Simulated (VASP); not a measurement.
# Si: convergence, self-consistent run

Si, Imma (no. 74), 2 atoms in the cell. HSE06; PAW potentials Si (PBE set). VASP 6.6.1. The cell is changed on purpose: last atom moved by 0.05 Å along z, cell strained by -1.0% along z.

Wanted: energy within 2 meV/atom; forces within 0.01 eV/Å.

What the run is for: forces; Accuracy asked: standard.

POSCAR:
```
Si
1.0
    0.0000000000      2.7218511865      2.6946326746
    2.7218511865      0.0000000000      2.6946326746
    2.7218511865      2.7218511865      0.0000000000
Si
2
Direct
    0.5000000000      0.5000000000      0.5000000000
    0.7591849300      0.7591849300      0.7408150700
```

The series start from Plane-wave cutoff (eV): 320; k-point mesh: 6 × 6 × 6; FFT grid for exact exchange (PRECFOCK): Normal; Bands in all (NBANDS): 14; Aspherical gradient terms in the spheres (LASPH): yes; Electronic algorithm: ALGO=Normal. Each series keeps the choices made before it, and each single choice may use up half of a tolerance. Times cover all steps of a run.

## Plane-wave cutoff (eV)

| Plane-wave cutoff (eV) | Energy less reference (meV/atom) | Forces, largest deviation (eV/Å) | Time (s) |
|---|---|---|---|
| 240 | 7.7 | 0.000 | 124 |
| 280 | 3.5 | 0.001 | 138 |
| 320 | 1.2 | 0.001 | 272 |
| 370 | 0.3 | 0.000 | 354 |
| 440 | -0.1 | 0.000 | 360 |
| 550 (reference) | 0.0 | 0.000 | 486 |

## k-point mesh

| k-point mesh | Energy less reference (meV/atom) | Forces, largest deviation (eV/Å) | Time (s) |
|---|---|---|---|
| 2 × 2 × 2 | 1175.4 | 0.199 | 5.6 |
| 4 × 4 × 4 | 83.6 | 0.024 | 42 |
| 6 × 6 × 6 | 8.4 | 0.003 | 354 |
| 8 × 8 × 8 (reference) | 0.0 | 0.000 | 1738 |

## FFT grid for exact exchange (PRECFOCK)

| FFT grid for exact exchange (PRECFOCK) | Energy less reference (meV/atom) | Forces, largest deviation (eV/Å) | Time (s) |
|---|---|---|---|
| Fast | -0.1 | 0.000 | 373 |
| Normal | 0.0 | 0.000 | 1738 |
| Accurate (reference) | 0.0 | 0.000 | 2334 |

## Bands in all (NBANDS)

| Bands in all (NBANDS) | Energy less reference (meV/atom) | Forces, largest deviation (eV/Å) | Time (s) |
|---|---|---|---|
| 5 | 0.0 | 0.000 | 178 |
| 6 | 0.0 | 0.000 | 210 |
| 8 | 0.0 | 0.000 | 309 |
| 10 | 0.0 | 0.000 | 305 |
| 14 | 0.0 | 0.000 | 373 |
| 24 (reference) | 0.0 | 0.000 | 646 |

## Aspherical gradient terms in the spheres (LASPH)

| Aspherical gradient terms in the spheres (LASPH) | Energy less reference (meV/atom) | Forces, largest deviation (eV/Å) | Time (s) |
|---|---|---|---|
| yes | 0.0 | 0.000 | 178 |
| no | 0.0 | 0.000 | 174 |

## Question

The rows run from the loosest to the tightest (no order: aspherical gradient terms in the spheres). For each series: choose the loosest value from which every tighter one stays within half of the tolerance; where there is no order, keep the first row unless others stay within half of the tolerance and take at least 30 % less time, and then take the fastest.

## Answer

- Plane-wave cutoff (eV): 370
- k-point mesh: 8 × 8 × 8, the tightest run, since the next looser one is off by more than half of the tolerance (convergence isn't shown beyond it)
- FFT grid for exact exchange (PRECFOCK): Fast
- Bands in all (NBANDS): 5
- Aspherical gradient terms in the spheres (LASPH): yes

A joint check of all choices isn't shown.

## The input

INCAR.step1:
```
ISMEAR = 0
SIGMA = 0.03
LWAVE = T
LCHARG = F
ISIF = 2
PREC = Accurate
LASPH = T
LREAL = F
ALGO = Normal
EDIFF = 1E-5
NELM = 120
GGA_COMPAT = F
ENCUT = 370
EFERMI = MIDGAP
GGA = PE
KPAR = 2
NBANDS = 5
```

INCAR.step2, as INCAR.step1 but for:
```
- LWAVE = T
- EDIFF = 1E-5
+ LHFCALC = T
+ HFSCREEN = 0.2
+ LWAVE = F
+ EDIFF = 1E-6
+ PRECFOCK = Fast
+ ISTART = 1
```

KPOINTS:
```
Automatic mesh
0
Gamma
  8 8 8
  0 0 0
```

Commands (each step's output is kept before the next begins):
```
cat potpaw_PBE.64/Si/POTCAR > POTCAR
cp INCAR.step1 INCAR
mpirun -np 2 vasp_std > vasp.out
cp INCAR.step2 INCAR
mpirun -np 2 vasp_std > vasp.out
```

The chosen input took VASP 6.6.1 178 s on 2 cores (Intel Xeon 6975P-C (Granite Rapids)), a shared host.

## An input that fails: mixing far too strong

The electronic loop stops at its limit of 54 steps.

Changes against the starting input:
```
- NELM = 120
+ NELM = 54
+ IMIX = 1
+ AMIX = 1.5
+ BMIX = 0.0001
```
